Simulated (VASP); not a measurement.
# GaCuSe2: what each functional gives, and what it costs, part 4 of 5

Aim: compute the gap of GaCuSe2 from the cheapest level upwards and hold each value against experiment. The start is a cell from a database of measured crystal structures.

VASP 6.6.1, plane waves and PAW; the level of theory is named at each step.

Still holding for the runs below: Spin-orbit coupling is off here; it would split degenerate levels, and it lifts a valence top of Se p states by about 0.1 eV.

So far, least gap on mesh and path (eV): step 2 (bands, level LDA) 0.121; step 3 (bands, level PBEsol) 0.178; step 4 (bands, level PBE) 0.250; step 5 (bands, level r2SCAN) 0.630; step 6 (bands, level TB-mBJ) 1.13.

## 7. Bands with BLYP

This step: BLYP; plane waves and PAW (Ga_d, Cu, Se) (VASP 6.6.1).

BLYP comes from molecular chemistry and underbinds dense solids.

The input, INCAR:

```
SYSTEM = GaCuSe2
PREC = Accurate
ENCUT = 400
EDIFF = 1E-06
NELM = 100
ISMEAR = 0
SIGMA = 0.02
LREAL = .FALSE.
ALGO = Normal
GGA = B5
ALDAX = 1
AGGAX = 1
AGGAC = 1
ALDAC = 0
NBANDS = 56
LASPH = .TRUE.
LORBIT = 11
LWAVE = .FALSE.
LCHARG = .FALSE.
KPAR = 8
```

The input, POSCAR:

```
GaCuSe2
1.0
   -2.8095500000      2.8095500000      5.5130000000
    2.8095500000     -2.8095500000      5.5130000000
    2.8095500000      2.8095500000     -5.5130000000
Ga Cu Se
2 2 4
Direct
    0.5000000000      0.5000000000      0.0000000000
    0.2500000000      0.7500000000      0.5000000000
    0.0000000000      0.0000000000      0.0000000000
    0.7500000000      0.2500000000      0.5000000000
    0.3750000000      0.3756200000      0.5006200000
    0.6243800000      0.1250000000      0.9993800000
    0.8750000000      0.8743800000      0.4993800000
    0.1256200000      0.6250000000      0.0006200000
```

The input, KPOINTS:

```
Automatic mesh
0
Gamma
4 4 4
0 0 0
```

The input, KPOINTS_OPT:

```
Line mode
12
Line-mode
Reciprocal
  0.00000000   0.00000000   0.00000000 GAMMA
  0.00000000   0.00000000   0.50000000 X

  0.00000000   0.00000000   0.50000000 X
 -0.12985765   0.12985765   0.50000000 Y

 -0.12985765   0.12985765   0.50000000 Y
 -0.31492883   0.31492883   0.31492883 S

 -0.31492883   0.31492883   0.31492883 S
  0.00000000   0.00000000   0.00000000 GAMMA

  0.00000000   0.00000000   0.00000000 GAMMA
  0.50000000   0.50000000  -0.50000000 Z

  0.50000000   0.50000000  -0.50000000 Z
  0.31492883   0.68507117  -0.31492883 S1

  0.31492883   0.68507117  -0.31492883 S1
  0.00000000   0.50000000   0.00000000 N

  0.00000000   0.50000000   0.00000000 N
  0.25000000   0.25000000   0.25000000 P

  0.25000000   0.25000000   0.25000000 P
  0.50000000   0.50000000  -0.12985765 Y1

  0.50000000   0.50000000  -0.12985765 Y1
  0.50000000   0.50000000  -0.50000000 Z

  0.00000000   0.00000000   0.50000000 X
  0.25000000   0.25000000   0.25000000 P
```

Potentials, in the order of the species: Ga_d, Cu and Se (PBE family, release 64).

On the command line:

```
$ mpirun -np 8 vasp_std
```

The program printed:

```text
[banner, memory and clock lines left out]
running    8 mpi-ranks, on    1 nodes
[...]
[... a notice as in an earlier step ...]

 [... a notice as in an earlier step ...]

 LDA part: xc-table for (Slater(with rela. corr.)+VWN5), standard interpolation
 POSCAR, INCAR and KPOINTS ok, starting setup
[...]
entering main loop
       N       E                     dE             d eps       ncg     rms          rms(c)
DAV:   1     0.671217483128E+03    0.67122E+03   -0.25483E+04  1648   0.144E+03
DAV:   2     0.939723203275E+02   -0.57725E+03   -0.53487E+03  1504   0.456E+02
DAV:   3    -0.205433748841E+02   -0.11452E+03   -0.10982E+03  1744   0.161E+02
DAV:   4    -0.277282709978E+02   -0.71849E+01   -0.71300E+01  1888   0.433E+01
[...]
DAV:  13    -0.263159046961E+02    0.16439E-06   -0.80905E-05  2072   0.151E-01    0.127E-02
DAV:  14    -0.263159050671E+02   -0.37108E-06   -0.16034E-05  1848   0.186E-02    0.319E-03
DAV:  15    -0.263159051042E+02   -0.37061E-07   -0.45354E-07  1008   0.727E-03
   1 F= -.26315905E+02 E0= -.26315905E+02  d E =-.392138E-14
 Start KPOINTS_OPT (optional k-point list driver)
k-point batch [1-13\132]
       N       E                     dE             ncg
DAV:   1     0.599050080670E+04   -0.56941E+04     1608
DAV:   2    -0.144598167829E+04   -0.74365E+04     1504
DAV:   3    -0.291745643357E+04   -0.14715E+04     1704
DAV:   4    -0.300921525916E+04   -0.91759E+02     1904
DAV:   5    -0.301192634199E+04   -0.27111E+01     1816
DAV:   6    -0.301203598865E+04   -0.10965E+00     2152
DAV:   7    -0.301203848812E+04   -0.24995E-02     1952
DAV:   8    -0.301203854702E+04   -0.58897E-04     2096
DAV:   9    -0.301203854797E+04   -0.95097E-06     1328
[...]
k-point batch [131-132\132]
       N       E                     dE             ncg
DAV:   1     0.184009784303E+05   -0.23648E+04      248
DAV:   2     0.172770036977E+05   -0.11240E+04      232
DAV:   3     0.170460117694E+05   -0.23099E+03      264
DAV:   4     0.170318853735E+05   -0.14126E+02      296
DAV:   5     0.170315653740E+05   -0.32000E+00      272
DAV:   6     0.170315510419E+05   -0.14332E-01      344
DAV:   7     0.170315508065E+05   -0.23544E-03      296
DAV:   8     0.170315508003E+05   -0.61929E-05      312
DAV:   9     0.170315508002E+05   -0.72709E-07      200
```

Wall time 91 s (8 MPI ranks of Intel Xeon 6975P-C (Granite Rapids), shared host); peak memory 3.4 GiB.

OUTCAR, selected parts (step 7):

```text
  Total        7.4992860      7.4992860      7.6350942      0.0000000      0.0000000      0.0000000
  in kB       69.0254085     69.0254085     70.2754231      0.0000000      0.0000000      0.0000000
  external PRESSURE =      69.4420800 kB  Pullay stress =       0.0000000 kB

 POSITION                                       TOTAL-FORCE (eV/Angst)
 -----------------------------------------------------------------------------------
      0.00000      0.00000      5.51300        -0.000000      0.000000      0.000000
      2.80955     -0.00000      2.75650        -0.000000      0.000000     -0.000000
      0.00000      0.00000      0.00000        -0.000000      0.000000      0.000000
     -0.00000      2.80955      2.75650        -0.000000      0.000000     -0.000000
      1.40826      1.40478      1.37825        -0.360016      0.000000      0.000000
      1.40477      4.21084     -1.37825        -0.000000      0.360016     -0.000000
      1.40129      1.40477      6.89125         0.360016      0.000000     -0.000000
      1.40478     -1.40129      4.13475        -0.000000     -0.360016      0.000000
 -----------------------------------------------------------------------------------
    total drift:                               -0.000026     -0.000026     -0.000025

  FREE ENERGIE OF THE ION-ELECTRON SYSTEM (eV)
  ---------------------------------------------------
  free  energy   TOTEN  =       -26.3159051042 eV

  energy  without entropy=      -26.3159051042  energy(sigma->0) =      -26.31590510

[... 2 parts as in an earlier step ...]

[... 1 further part left out ...]
[key lines of the parts left out:]
E-fermi :   4.5249
```

At this level the cell is under a pressure of 6.9 GPa, so at these settings it is away from equilibrium.

The electronic bands at the labelled points (eV, zero at the valence-band top; v1 is the highest filled band, c1 the lowest empty one):

| point | v4 | v3 | v2 | v1 | c1 | c2 | c3 | c4 |
| --- | --- | --- | --- | --- | --- | --- | --- | --- |
| Γ | -1.55 | -0.13 | -0.13 | 0.00 | 0.24 | 2.08 | 2.31 | 4.05 |
| 0.45 of the way | -1.34 | -1.26 | -0.56 | -0.26 | 1.61 | 2.29 | 3.31 | 3.71 |
| X | -0.83 | -0.83 | -0.50 | -0.50 | 1.20 | 1.20 | 3.38 | 3.38 |
| 0.45 of the way | -0.84 | -0.84 | -0.55 | -0.55 | 1.26 | 1.26 | 3.52 | 3.52 |
| Y | -0.86 | -0.86 | -0.69 | -0.69 | 1.47 | 1.47 | 3.88 | 3.88 |
| 0.45 of the way | -1.19 | -1.05 | -0.76 | -0.65 | 1.89 | 1.97 | 3.12 | 3.76 |
| S | -1.43 | -1.21 | -0.74 | -0.56 | 1.99 | 2.39 | 2.64 | 3.57 |
| 0.45 of the way | -1.43 | -1.08 | -0.77 | -0.46 | 1.95 | 2.75 | 3.17 | 3.60 |
| Γ | -1.55 | -0.13 | -0.13 | 0.00 | 0.24 | 2.08 | 2.31 | 4.05 |
| 0.55 of the way | -1.44 | -0.95 | -0.57 | -0.57 | 1.71 | 2.09 | 2.56 | 2.85 |
| Z | -1.22 | -1.22 | -0.91 | -0.91 | 1.90 | 1.90 | 2.13 | 2.13 |
| 0.45 of the way | -1.30 | -1.06 | -0.97 | -0.81 | 1.90 | 2.09 | 2.29 | 2.54 |
| S1 | -1.43 | -1.21 | -0.74 | -0.56 | 1.99 | 2.39 | 2.64 | 3.57 |
| 0.45 of the way | -1.40 | -1.20 | -0.92 | -0.47 | 2.05 | 2.49 | 2.90 | 3.81 |
| N | -1.35 | -1.22 | -1.10 | -0.55 | 2.16 | 2.58 | 3.34 | 4.20 |
| 0.45 of the way | -1.18 | -1.10 | -0.81 | -0.71 | 1.77 | 2.22 | 3.28 | 3.99 |
| P | -0.85 | -0.85 | -0.69 | -0.69 | 1.62 | 1.62 | 3.12 | 3.12 |
| 0.55 of the way | -0.90 | -0.84 | -0.64 | -0.61 | 1.27 | 1.59 | 3.44 | 3.46 |
| Y1 | -0.86 | -0.86 | -0.69 | -0.69 | 1.47 | 1.47 | 3.88 | 3.88 |
| 0.55 of the way | -1.03 | -1.03 | -0.93 | -0.93 | 2.02 | 2.02 | 2.64 | 2.64 |
| Z | -1.22 | -1.22 | -0.91 | -0.91 | 1.90 | 1.90 | 2.13 | 2.13 |
| jump to X | -0.83 | -0.83 | -0.50 | -0.50 | 1.20 | 1.20 | 3.38 | 3.38 |
| 0.45 of the way | -0.84 | -0.84 | -0.59 | -0.59 | 1.37 | 1.37 | 3.29 | 3.29 |
| P | -0.85 | -0.85 | -0.69 | -0.69 | 1.62 | 1.62 | 3.12 | 3.12 |

Of the projections kept (Ga, Cu, Se), the largest for each band there; the rest of the weight can lie on other orbitals:

| point | v4 | v3 | v2 | v1 | c1 | c2 | c3 | c4 |
| --- | --- | --- | --- | --- | --- | --- | --- | --- |
| Γ | Cu 0.93 | Cu 0.54 | Cu 0.54 | Cu 0.55 | Se 0.48 | Ga 0.39 | Se 0.40 | Ga 0.63 |
| X | Cu 0.70 | Cu 0.70 | Cu 0.65 | Cu 0.65 | Ga 0.42 | Ga 0.42 | Cu 0.34 | Cu 0.34 |
| Y | Cu 0.71 | Cu 0.71 | Cu 0.69 | Cu 0.69 | Se 0.46 | Se 0.46 | Se 0.39 | Se 0.39 |
| S | Cu 0.86 | Cu 0.83 | Cu 0.68 | Cu 0.67 | Ga 0.44 | Se 0.51 | Ga 0.45 | Se 0.41 |
| Γ | Cu 0.93 | Cu 0.54 | Cu 0.54 | Cu 0.55 | Se 0.48 | Ga 0.39 | Se 0.40 | Ga 0.63 |
| Z | Cu 0.75 | Cu 0.75 | Cu 0.75 | Cu 0.75 | Ga 0.41 | Ga 0.41 | Ga 0.41 | Ga 0.41 |

The gap is 0.24 eV, direct at Γ. Against LDA that is +0.12 eV; this run took 1.3 times the core time. The gap lies -1.46 eV from the measured 1.70 eV.

## 8. Bands with TPSS

This step: TPSS; plane waves and PAW (Ga_d, Cu, Se) (VASP 6.6.1).

TPSS is an older meta-GGA.

INCAR: that of step 7 with these lines changed.

```diff
@@ -9,9 +9,5 @@
 ALGO = Normal
-GGA = B5
-ALDAX = 1
-AGGAX = 1
-AGGAC = 1
-ALDAC = 0
+METAGGA = TPSS
+LASPH = .TRUE.
 NBANDS = 56
-LASPH = .TRUE.
 LORBIT = 11
```

POSCAR is that of step 7.

KPOINTS is that of step 7.

KPOINTS_OPT is that of step 7.

On the command line:

```
$ mpirun -np 8 vasp_std
```

The program printed:

```text
[... set-up lines as in an earlier step ...]
 entering main loop
       N       E                     dE             d eps       ncg     rms          rms(c)
DAV:   1     0.585601868413E+03    0.58560E+03   -0.25705E+04  1608   0.145E+03
DAV:   2     0.178795202936E+02   -0.56772E+03   -0.52405E+03  1528   0.449E+02
DAV:   3    -0.891415367591E+02   -0.10702E+03   -0.10274E+03  1728   0.158E+02
DAV:   4    -0.954383621337E+02   -0.62968E+01   -0.62469E+01  1912   0.410E+01
[...]
DAV:  15    -0.949065464619E+02   -0.29999E-05   -0.93870E-06  1904   0.236E-02    0.877E-03
DAV:  16    -0.949065553012E+02   -0.88393E-05   -0.30451E-05  1504   0.306E-02    0.480E-03
DAV:  17    -0.949065555969E+02   -0.29572E-06   -0.98080E-07  1376   0.118E-02
   1 F= -.94906556E+02 E0= -.94906556E+02  d E =-.515783E-31
 Start KPOINTS_OPT (optional k-point list driver)
k-point batch [1-13\132]
       N       E                     dE             ncg
DAV:   1     0.558177928090E+04   -0.61028E+04     1592
DAV:   2    -0.189842122661E+04   -0.74802E+04     1504
DAV:   3    -0.337365445251E+04   -0.14752E+04     1704
DAV:   4    -0.346430087091E+04   -0.90646E+02     1880
DAV:   5    -0.346687050793E+04   -0.25696E+01     1784
DAV:   6    -0.346698362400E+04   -0.11312E+00     2144
DAV:   7    -0.346698595768E+04   -0.23337E-02     1920
DAV:   8    -0.346698602706E+04   -0.69377E-04     2176
DAV:   9    -0.346698602781E+04   -0.74849E-06     1256
[...]
k-point batch [131-132\132]
       N       E                     dE             ncg
DAV:   1     0.183421473990E+05   -0.24236E+04      248
DAV:   2     0.172054875015E+05   -0.11367E+04      240
DAV:   3     0.169756421352E+05   -0.22985E+03      256
DAV:   4     0.169620688174E+05   -0.13573E+02      296
DAV:   5     0.169616724997E+05   -0.39632E+00      280
DAV:   6     0.169616572480E+05   -0.15252E-01      312
DAV:   7     0.169616567614E+05   -0.48661E-03      304
DAV:   8     0.169616567290E+05   -0.32319E-04      328
DAV:   9     0.169616567289E+05   -0.16208E-06      224
```

Elapsed: 3.9 min, on 8 MPI ranks; peak memory 3.6 GiB.

Parts of OUTCAR (step 8):

```text
  Total        1.4268451      1.4268451      1.5625846      0.0000000      0.0000000      0.0000000
  in kB       13.1330587     13.1330587     14.3824414      0.0000000      0.0000000      0.0000000
  external PRESSURE =      13.5495196 kB  Pullay stress =       0.0000000 kB

 POSITION                                       TOTAL-FORCE (eV/Angst)
 -----------------------------------------------------------------------------------
      0.00000      0.00000      5.51300        -0.000000      0.000000      0.000000
      2.80955     -0.00000      2.75650        -0.000000     -0.000000     -0.000000
      0.00000      0.00000      0.00000        -0.000000      0.000000     -0.000000
     -0.00000      2.80955      2.75650        -0.000000     -0.000000      0.000000
      1.40826      1.40478      1.37825        -0.279441     -0.000000     -0.000000
      1.40477      4.21084     -1.37825        -0.000000      0.279441     -0.000000
      1.40129      1.40477      6.89125         0.279441     -0.000000     -0.000000
      1.40478     -1.40129      4.13475        -0.000000     -0.279441     -0.000000
 -----------------------------------------------------------------------------------
    total drift:                               -0.000039     -0.000039     -0.000302

  FREE ENERGIE OF THE ION-ELECTRON SYSTEM (eV)
  ---------------------------------------------------
  free  energy   TOTEN  =       -94.9065555969 eV

  energy  without entropy=      -94.9065555969  energy(sigma->0) =      -94.90655560

[... 2 parts as in an earlier step ...]

[... 1 further part left out ...]
[key lines of the parts left out:]
E-fermi :   4.1361
```

Electronic bands along the path, in eV, zero at the valence-band top; v1 is the highest filled band, c1 the lowest empty one:

| point | v4 | v3 | v2 | v1 | c1 | c2 | c3 | c4 |
| --- | --- | --- | --- | --- | --- | --- | --- | --- |
| Γ | -1.51 | -0.13 | -0.13 | 0.00 | 0.37 | 1.95 | 2.35 | 4.12 |
| 0.45 of the way | -1.31 | -1.21 | -0.56 | -0.26 | 1.74 | 2.30 | 3.34 | 3.74 |
| X | -0.81 | -0.81 | -0.50 | -0.50 | 1.30 | 1.30 | 3.47 | 3.47 |
| 0.45 of the way | -0.82 | -0.82 | -0.55 | -0.55 | 1.36 | 1.36 | 3.62 | 3.62 |
| Y | -0.85 | -0.85 | -0.69 | -0.69 | 1.58 | 1.58 | 3.99 | 3.99 |
| 0.45 of the way | -1.17 | -1.03 | -0.74 | -0.65 | 2.00 | 2.09 | 3.07 | 3.75 |
| S | -1.40 | -1.18 | -0.73 | -0.55 | 2.06 | 2.53 | 2.60 | 3.54 |
| 0.45 of the way | -1.41 | -1.05 | -0.76 | -0.46 | 2.08 | 2.86 | 3.15 | 3.51 |
| Γ | -1.51 | -0.13 | -0.13 | 0.00 | 0.37 | 1.95 | 2.35 | 4.12 |
| 0.55 of the way | -1.43 | -0.90 | -0.57 | -0.57 | 1.83 | 2.08 | 2.53 | 2.76 |
| Z | -1.22 | -1.22 | -0.91 | -0.91 | 1.94 | 1.94 | 2.01 | 2.01 |
| 0.45 of the way | -1.26 | -1.05 | -0.95 | -0.80 | 1.90 | 2.17 | 2.23 | 2.44 |
| S1 | -1.40 | -1.18 | -0.73 | -0.55 | 2.06 | 2.53 | 2.60 | 3.54 |
| 0.45 of the way | -1.37 | -1.18 | -0.91 | -0.47 | 2.16 | 2.61 | 2.86 | 3.83 |
| N | -1.33 | -1.21 | -1.09 | -0.55 | 2.31 | 2.69 | 3.33 | 4.27 |
| 0.45 of the way | -1.14 | -1.09 | -0.79 | -0.71 | 1.88 | 2.33 | 3.31 | 4.04 |
| P | -0.85 | -0.85 | -0.67 | -0.67 | 1.73 | 1.73 | 3.20 | 3.20 |
| 0.55 of the way | -0.88 | -0.83 | -0.63 | -0.60 | 1.37 | 1.70 | 3.54 | 3.55 |
| Y1 | -0.85 | -0.85 | -0.69 | -0.69 | 1.58 | 1.58 | 3.99 | 3.99 |
| 0.55 of the way | -1.01 | -1.01 | -0.92 | -0.92 | 2.09 | 2.09 | 2.56 | 2.56 |
| Z | -1.22 | -1.22 | -0.91 | -0.91 | 1.94 | 1.94 | 2.01 | 2.01 |
| jump to X | -0.81 | -0.81 | -0.50 | -0.50 | 1.30 | 1.30 | 3.47 | 3.47 |
| 0.45 of the way | -0.82 | -0.82 | -0.58 | -0.58 | 1.48 | 1.48 | 3.38 | 3.38 |
| P | -0.85 | -0.85 | -0.67 | -0.67 | 1.73 | 1.73 | 3.20 | 3.20 |

Of the projections kept (Ga, Cu, Se), the largest for each band there; the rest of the weight can lie on other orbitals:

| point | v4 | v3 | v2 | v1 | c1 | c2 | c3 | c4 |
| --- | --- | --- | --- | --- | --- | --- | --- | --- |
| Γ | Cu 0.94 | Cu 0.56 | Cu 0.56 | Cu 0.57 | Se 0.49 | Ga 0.36 | Se 0.38 | Ga 0.59 |
| X | Cu 0.72 | Cu 0.72 | Cu 0.67 | Cu 0.67 | Ga 0.42 | Ga 0.42 | Se 0.34 | Se 0.34 |
| Y | Cu 0.73 | Cu 0.73 | Cu 0.71 | Cu 0.71 | Se 0.45 | Se 0.45 | Se 0.39 | Se 0.39 |
| S | Cu 0.88 | Cu 0.85 | Cu 0.70 | Cu 0.69 | Ga 0.46 | Se 0.50 | Se 0.44 | Se 0.43 |
| Γ | Cu 0.94 | Cu 0.56 | Cu 0.56 | Cu 0.57 | Se 0.49 | Ga 0.36 | Se 0.38 | Ga 0.59 |
| Z | Cu 0.88 | Cu 0.88 | Cu 0.77 | Cu 0.77 | Ga 0.42 | Ga 0.42 | Ga 0.38 | Ga 0.38 |

The gap is 0.37 eV, direct at Γ. Against LDA that is +0.24 eV; this run took 3.3 times the core time. The gap lies -1.33 eV from the measured 1.70 eV.

## 9. Starting orbitals for the hybrid

This step: PBE; plane waves and PAW (Ga_d, Cu, Se) (VASP 6.6.1).

A hybrid converges badly from random orbitals, so a cheap semilocal run writes a WAVECAR on the same mesh first.

The input, INCAR:

```
SYSTEM = GaCuSe2
PREC = Accurate
ENCUT = 400
EDIFF = 1E-05
NELM = 100
ISMEAR = 0
SIGMA = 0.02
LREAL = .FALSE.
ALGO = Normal
GGA = PE
NBANDS = 44
LASPH = .TRUE.
LORBIT = 11
LWAVE = .TRUE.
LCHARG = .FALSE.
KPAR = 8
```

POSCAR is that of step 8.

KPOINTS is that of step 8.

On the command line:

```
$ mpirun -np 8 vasp_std
```

The program printed:

```text
[... set-up lines as in an earlier step ...]
 entering main loop
       N       E                     dE             d eps       ncg     rms          rms(c)
DAV:   1     0.655787534187E+03    0.65579E+03   -0.27029E+04  1168   0.182E+03
DAV:   2     0.859782890584E+02   -0.56981E+03   -0.55254E+03  1160   0.495E+02
DAV:   3    -0.238045327852E+02   -0.10978E+03   -0.10712E+03  1420   0.193E+02
DAV:   4    -0.322625275698E+02   -0.84580E+01   -0.83556E+01  1544   0.531E+01
DAV:   5    -0.325677012181E+02   -0.30517E+00   -0.30445E+00  1564   0.108E+01    0.116E+01
DAV:   6    -0.325982220154E+02   -0.30521E-01   -0.30038E+01  1588   0.836E+01    0.867E+00
DAV:   7    -0.309337753504E+02    0.16644E+01   -0.72704E+00  1516   0.638E+01    0.364E+00
DAV:   8    -0.311178593792E+02   -0.18408E+00   -0.30911E+00  1736   0.197E+01    0.292E+00
DAV:   9    -0.310207204957E+02    0.97139E-01   -0.98102E-01  1608   0.160E+01    0.495E-01
DAV:  10    -0.310210427581E+02   -0.32226E-03   -0.58462E-02  1580   0.392E+00    0.147E-01
DAV:  11    -0.310223321295E+02   -0.12894E-02   -0.95905E-03  1780   0.112E+00    0.125E-01
DAV:  12    -0.310221125496E+02    0.21958E-03   -0.14348E-03  1656   0.698E-01    0.253E-02
DAV:  13    -0.310221306986E+02   -0.18149E-04   -0.17931E-04  1272   0.669E-02    0.120E-02
DAV:  14    -0.310221380176E+02   -0.73190E-05   -0.33669E-05  1060   0.802E-02
   1 F= -.31022138E+02 E0= -.31022138E+02  d E =-.709465E-13
 writing wavefunctions
```

Elapsed: 13 s, on 8 MPI ranks; peak memory 2.8 GiB.

OUTCAR, selected parts (step 9):

```text
   k-points           NKPTS =     13   k-points in BZ     NKDIM =     13   number of bands    NBANDS=     44

   NELECT =      72.0000    total number of electrons

 E-fermi :   4.1319

 k-point     1 :       0.0000    0.0000    0.0000
  band No.  band energies     occupation
    ...
     32       2.3984      2.00000
     33       2.5054      2.00000
     34       3.9115      2.00000
     35       3.9115      2.00000
     36       4.0389      2.00000
     37       4.2872      0.00000
     38       5.9519      0.00000
     39       6.3194      0.00000
     40       8.0332      0.00000
     41       8.0332      0.00000
    ...

  Total        2.7797759      2.7797759      2.9443611      0.0000000     -0.0000000      0.0000000
  in kB       25.5857916     25.5857916     27.1006772      0.0000000     -0.0000000      0.0000000
  external PRESSURE =      26.0907534 kB  Pullay stress =       0.0000000 kB

 POSITION                                       TOTAL-FORCE (eV/Angst)
 -----------------------------------------------------------------------------------
      0.00000      0.00000      5.51300         0.000000     -0.000000     -0.000000
      2.80955     -0.00000      2.75650         0.000000     -0.000000      0.000000
      0.00000      0.00000      0.00000        -0.000000     -0.000000     -0.000000
     -0.00000      2.80955      2.75650        -0.000000     -0.000000     -0.000000
      1.40826      1.40478      1.37825        -0.374328     -0.000000     -0.000000
      1.40477      4.21084     -1.37825         0.000000      0.374328      0.000000
      1.40129      1.40477      6.89125         0.374328     -0.000000      0.000000
      1.40478     -1.40129      4.13475        -0.000000     -0.374328     -0.000000
 -----------------------------------------------------------------------------------
    total drift:                               -0.000013     -0.000013     -0.000019

  FREE ENERGIE OF THE ION-ELECTRON SYSTEM (eV)
  ---------------------------------------------------
  free  energy   TOTEN  =       -31.0221380176 eV

  energy  without entropy=      -31.0221380176  energy(sigma->0) =      -31.02213802

[... 8 parts as in an earlier step ...]

[... 8 further parts left out ...]
```

The gap is read on the k-mesh alone, so it is an upper bound where the band edges lie off the mesh. At this level the cell is under a pressure of 2.6 GPa, so at these settings it is away from equilibrium.

This step gave:

```yaml
electronic_steps: 14
bands: 44
free_energy_toten: -31.02 eV
fermi_energy: 4.132 eV
pressure: 2.609 GPa
gap_on_the_k_mesh: 0.2483 eV
least_direct_gap_on_the_k_mesh: 0.2483 eV
```

Force by atom:

| atom | x (eV/Å) | y (eV/Å) | z (eV/Å) | size |
| --- | --- | --- | --- | --- |
| Ga1 | 0.000 | 0.000 | 0.000 | 0.000 |
| Ga2 | 0.000 | 0.000 | 0.000 | 0.000 |
| Cu3 | 0.000 | 0.000 | 0.000 | 0.000 |
| Cu4 | 0.000 | 0.000 | 0.000 | 0.000 |
| Se5 | -0.374 | 0.000 | 0.000 | 0.374 |
| Se6 | 0.000 | 0.374 | 0.000 | 0.374 |
| Se7 | 0.374 | 0.000 | 0.000 | 0.374 |
| Se8 | 0.000 | -0.374 | 0.000 | 0.374 |

(Part 4 of 5 ends here.)

[Lines on the potential files, build, host, timing and source positions are cut from VASP's logs without a mark.]

[Logs are printed without paths, hosts, clocks, repeated set-up lines and the standing remarks that a program may print on its own settings, such as how far it seeks lower states.]

[Hosts, paths, dates, database ids (printed as entryN), source tags and the programs' standing remarks are cut or masked in the printed files.]

[A measured line is paired with the nearest computed mode of its activity, which favours agreement.]

[In band tables of VASP the shares of atoms and orbitals are scaled to a sum of 1 inside the atoms' spheres.]
